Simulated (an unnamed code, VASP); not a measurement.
# BiTeBr: VASP beside the unnamed code, part 3 of 3

Aim: how closely do two programs agree when they are given the same cell, functional and k mesh? The cell is taken from a series of VASP runs on this material, whose earlier steps may have relaxed, scaled or displaced it; both programs get it as it stands.

VASP 6.6.1 and the unnamed code.

So far. Step 4 (Side by side): The forces differ by 4.6 meV/Å r.m.s., which is 4.6 % of the r.m.s. force of 0.10 eV/Å (both taken over all components). Among the levels compared at these points, filled levels agree within 17 meV and empty ones within 26 meV.

## 6. VASP: band structure, HSE06, spin-orbit coupling

Level of this step: HSE06, spin-orbit coupling; plane waves and PAW (Bi_d, Te, Br) (VASP).

The same cell, functional, mesh and smearing now go to VASP, with its own data sets and cutoff.

The run reads the wave functions of an earlier VASP run, which isn't shown here.

Contents of INCAR:

```
SYSTEM = BiTeBr
PREC = Accurate
ENCUT = 350
EDIFF = 1E-06
NELM = 100
ISMEAR = 0
SIGMA = 0.03
LREAL = .FALSE.
ALGO = Normal
LHFCALC = .TRUE.
AEXX = 0.25
GGA = PE
HFSCREEN = 0.2
LASPH = .TRUE.
LNONCOLLINEAR = .TRUE.
MAGMOM = 0 0 0 0 0 0 0 0 0
NBANDS = 40
GGA_COMPAT = .FALSE.
LSORBIT = .TRUE.
PRECFOCK = Fast
LORBIT = 11
LWAVE = .FALSE.
LCHARG = .FALSE.
KPAR = 4
```

Contents of POSCAR:

```
BiTeBr
1.0
    4.3096251506      0.0000000000      0.0000000000
   -2.1548125753      3.7322448612      0.0000000000
    0.0000000000      0.0000000000      6.8077732200
Bi Te Br
1 1 1
Direct
    0.0000000000      0.0000000000      0.0043667971
    0.3333333333      0.6666666667      0.2563603886
    0.6666666667      0.3333333333      0.7392728142
```

Contents of KPOINTS:

```
Automatic mesh
0
Gamma
4 4 2
0 0 0
```

Contents of KPOINTS_OPT:

```
Line mode
10
Line-mode
Reciprocal
  0.00000000   0.00000000   0.00000000 GAMMA
  0.50000000   0.00000000   0.00000000 M

  0.50000000   0.00000000   0.00000000 M
  0.33333333   0.33333333   0.00000000 K

  0.33333333   0.33333333   0.00000000 K
  0.00000000   0.00000000   0.00000000 GAMMA

  0.00000000   0.00000000   0.00000000 GAMMA
  0.00000000   0.00000000   0.50000000 A

  0.00000000   0.00000000   0.50000000 A
  0.50000000   0.00000000   0.50000000 L

  0.50000000   0.00000000   0.50000000 L
  0.33333333   0.33333333   0.50000000 H

  0.33333333   0.33333333   0.50000000 H
  0.00000000   0.00000000   0.50000000 A

  0.50000000   0.00000000   0.50000000 L
  0.50000000   0.00000000   0.00000000 M

  0.33333333   0.33333333   0.00000000 K
  0.33333333   0.33333333   0.50000000 H
```

Potentials, in the order of the species: Bi_d, Te and Br (PBE family, release 64).

Launch:

```console
> mpirun -np 4 vasp_ncl
```

Numbers of over 12 decimals in the logs are rounded to 6 here.

What it wrote:

```text
[banner, memory and clock lines left out]
running    4 mpi-ranks, on    1 nodes
[...]
LDA part: xc-table for (Slater+PW92), standard interpolation
 found WAVECAR, reading the header
 POSCAR, INCAR and KPOINTS ok, starting setup
[...]
reading WAVECAR
 the WAVECAR file was read successfully
 initial charge from wavefunction
 entering main loop
       N       E                     dE             d eps       ncg     rms          rms(c)
DAV:   1    -0.131492846615E+02   -0.13149E+02   -0.18928E+00   864   0.136E+01    0.941E+00
DAV:   2    -0.131685664923E+02   -0.19282E-01   -0.15236E-01   944   0.240E+00    0.704E+00
DAV:   3    -0.131634521538E+02    0.51143E-02   -0.13480E-02  1104   0.101E+00    0.478E+00
DAV:   4    -0.131632347468E+02    0.21741E-03   -0.38085E-03   920   0.444E-01    0.294E+00
[...]
DAV:  12    -0.131632418054E+02   -0.22002E-05   -0.20201E-07   552   0.371E-03    0.503E-02
DAV:  13    -0.131632431202E+02   -0.13149E-05   -0.10629E-07   528   0.263E-03    0.301E-02
[...]
1 F= -.13163244E+02 E0= -.13163244E+02  d E =-.116613E-19  mag=    -0.0000    -0.0000    -0.0000
 Start KPOINTS_OPT (optional k-point list driver)
k-point batch [1-10\90]
       N       E                     dE             ncg
DAV:   1     0.612058257789E+02   -0.27820E+04      824
DAV:   2    -0.235413136724E+04   -0.24153E+04      904
DAV:   3    -0.267139873207E+04   -0.31727E+03      912
DAV:   4    -0.268782069573E+04   -0.16422E+02      984
DAV:   5    -0.268835751794E+04   -0.53682E+00     1200
DAV:   6    -0.268836958591E+04   -0.12068E-01     1152
DAV:   7    -0.268836979268E+04   -0.20677E-03     1192
DAV:   8    -0.268836979646E+04   -0.37801E-05      904
DAV:   9    -0.268836979660E+04   -0.14022E-06      584
[...]
k-point batch [81-90\90]
       N       E                     dE             ncg
DAV:   1    -0.913123041111E+02   -0.72916E+04      832
DAV:   2    -0.245375568569E+04   -0.23624E+04      888
DAV:   3    -0.274936920261E+04   -0.29561E+03      944
DAV:   4    -0.276412594080E+04   -0.14757E+02     1056
DAV:   5    -0.276451267132E+04   -0.38673E+00     1120
DAV:   6    -0.276452027749E+04   -0.76062E-02     1112
DAV:   7    -0.276452042082E+04   -0.14333E-03     1136
DAV:   8    -0.276452042376E+04   -0.29410E-05      936
DAV:   9    -0.276452042391E+04   -0.14818E-06      568
```

From OUTCAR (step 6):

```text
 POSITION                                       TOTAL-FORCE (eV/Angst)
 -----------------------------------------------------------------------------------
      0.00000      0.00000      0.02973         0.000000     -0.000000      0.245525
     -0.00000      2.48816      1.74524        -0.000000     -0.000000     -0.038642
      2.15481      1.24408      5.03280         0.000000      0.000000     -0.206883
 -----------------------------------------------------------------------------------
    total drift:                                0.000001      0.000005     -0.000872

  FREE ENERGIE OF THE ION-ELECTRON SYSTEM (eV)
  ---------------------------------------------------
  free  energy   TOTEN  =       -13.1632438973 eV

  energy  without entropy=      -13.1632438973  energy(sigma->0) =      -13.16324390

 magnetization (x)
# of ion       s       p       d       tot
------------------------------------------
    1        0.000   0.000  -0.000   0.000
    2        0.000   0.000   0.000   0.000
    3        0.000   0.000   0.000   0.000
--------------------------------------------------
tot          0.000   0.000   0.000   0.000

 magnetization (y)
# of ion       s       p       d       tot
------------------------------------------
    1        0.000   0.000   0.000   0.000
    2        0.000   0.000   0.000   0.000
    3        0.000   0.000   0.000   0.000
--------------------------------------------------
tot          0.000   0.000   0.000   0.000

 magnetization (z)
# of ion       s       p       d       tot
------------------------------------------
    1        0.000   0.000   0.000   0.000
    2       -0.000  -0.000   0.000  -0.000
    3        0.000  -0.000   0.000  -0.000
--------------------------------------------------
tot          0.000  -0.000   0.000  -0.000

[... 1 part as in an earlier step ...]

[... 2 further parts left out ...]
[key lines of the parts left out:]
E-fermi :   2.8936
```

VASP adds spin-orbit coupling inside the spheres on scalar-relativistic partial waves, which describe the 6p1/2 states imperfectly, so such gaps can be off by a tenth of an eV or more.

## 7. Side by side

What differs besides the data sets and the points named for the pairs above, as far as they apply: spin-orbit coupling enters by fully relativistic files in the unnamed code and inside the spheres in VASP; the data sets hold 38 valence electrons in the unnamed code (fully relativistic PAW (standard-fr) files) and 28 in VASP; the cutoff is 420 eV in the unnamed code and 350 eV in VASP. Total energies have different zeros and are not compared.

Both answers:

```tsv
quantity	unnamed code	VASP	difference
gap over the path points (eV)	0.840	0.988	-0.149
```

Forces (eV/Å; atoms numbered as in POSCAR):

```tsv
atom	unnamed code x, y, z	VASP x, y, z
Bi1	0.000, 0.000, 0.251	0.000, 0.000, 0.246
Te2	0.000, 0.000, -0.018	0.000, 0.000, -0.039
Br3	0.000, 0.000, -0.233	0.000, 0.000, -0.207
```

Levels at points of the path, from each program's valence-band top (eV; 8 filled, then empty):

```tsv
k (reciprocal lattice)	unnamed code	VASP
0.000 0.000 0.000	-2.22 -2.22 -1.82 -1.82 -0.58 -0.58 -0.51 -0.51 1.06 1.06 2.79 2.79 3.48 3.48	-2.22 -2.22 -1.71 -1.71 -0.58 -0.58 -0.51 -0.51 1.22 1.22 2.78 2.78 3.46 3.46
0.444 0.000 0.000	-3.23 -3.22 -2.36 -2.29 -1.50 -1.50 -0.81 -0.80 1.99 2.10 3.67 3.72 4.69 4.71	-3.23 -3.22 -2.33 -2.26 -1.47 -1.47 -0.81 -0.81 2.10 2.20 3.70 3.74 4.71 4.73
0.389 0.222 0.000	-3.70 -3.44 -2.58 -2.28 -2.16 -1.96 -1.21 -1.08 2.91 3.28 4.18 4.43 4.76 4.99	-3.70 -3.44 -2.54 -2.27 -2.12 -1.94 -1.19 -1.07 3.08 3.43 4.19 4.41 4.76 4.99
0.185 0.185 0.000	-2.88 -2.79 -2.22 -2.06 -1.49 -1.40 -0.75 -0.67 2.33 2.59 3.62 3.73 4.14 4.35	-2.88 -2.79 -2.18 -2.03 -1.46 -1.38 -0.73 -0.66 2.48 2.74 3.61 3.72 4.12 4.33
0.000 0.000 0.111	-2.22 -2.22 -1.76 -1.76 -0.52 -0.52 -0.50 -0.50 1.04 1.04 2.76 2.76 3.46 3.46	-2.23 -2.23 -1.66 -1.66 -0.53 -0.53 -0.50 -0.50 1.20 1.20 2.75 2.75 3.44 3.44
0.000 0.000 0.500	-2.23 -2.23 -1.54 -1.54 -0.44 -0.44 -0.14 -0.14 0.84 0.84 2.56 2.56 3.29 3.29	-2.23 -2.23 -1.44 -1.44 -0.45 -0.45 -0.14 -0.14 0.99 0.99 2.55 2.55 3.27 3.27
0.444 0.000 0.500	-2.93 -2.92 -2.21 -2.08 -1.54 -1.44 -1.39 -1.34 2.39 2.54 3.57 3.70 4.28 4.31	-2.94 -2.93 -2.15 -2.03 -1.53 -1.43 -1.38 -1.34 2.53 2.67 3.59 3.71 4.29 4.31
0.389 0.222 0.500	-3.84 -3.70 -1.88 -1.63 -1.44 -1.27 -0.97 -0.79 2.26 2.82 3.35 4.14 4.22 4.33	-3.83 -3.69 -1.85 -1.62 -1.40 -1.26 -0.95 -0.79 2.42 2.96 3.37 4.12 4.21 4.34
0.185 0.185 0.500	-3.21 -3.02 -2.08 -1.84 -1.69 -1.66 -0.65 -0.53 2.25 2.39 3.84 4.03 4.17 4.47	-3.19 -3.01 -2.04 -1.82 -1.67 -1.65 -0.63 -0.52 2.39 2.52 3.84 4.03 4.17 4.46
0.037 0.037 0.500	-2.33 -2.29 -1.67 -1.60 -0.81 -0.70 -0.19 0.00 0.98 1.22 2.69 2.74 3.35 3.37	-2.33 -2.30 -1.60 -1.51 -0.80 -0.69 -0.19 0.00 1.12 1.36 2.67 2.74 3.33 3.35
```

The forces differ by 11 meV/Å r.m.s., which is 10.3 % of the r.m.s. force of 0.11 eV/Å (both taken over all components). Among the levels compared at these points, filled levels agree within 111 meV and empty ones within 167 meV.

## 8. Summary of results

- difference in gap over the path points (band structure, r2SCAN-EpsX with an exact-exchange share of 0.104): 0.026 eV
- difference in gap over the path points (band structure, HSE06, spin-orbit coupling): -0.15 eV
- r.m.s. force difference (band structure, HSE06, spin-orbit coupling): 11 meV/Å

**Reading.** The difference in gap over the path points is -0.15 eV (band structure, HSE06, spin-orbit coupling), beyond the 0.08 eV picked in this series as the mark of a large difference. How closely two codes agree says nothing of how well the functional describes the real material.

[Lines on the potential files, build, host, timing and source positions are cut from VASP's logs without a mark.]

[Logs are printed without paths, hosts, clocks, repeated set-up lines and the standing remarks that a program may print on its own settings, such as how far it seeks lower states.]

[Hosts, paths, dates, database ids (printed as entryN), source tags and the programs' standing remarks are cut or masked in the printed files.]
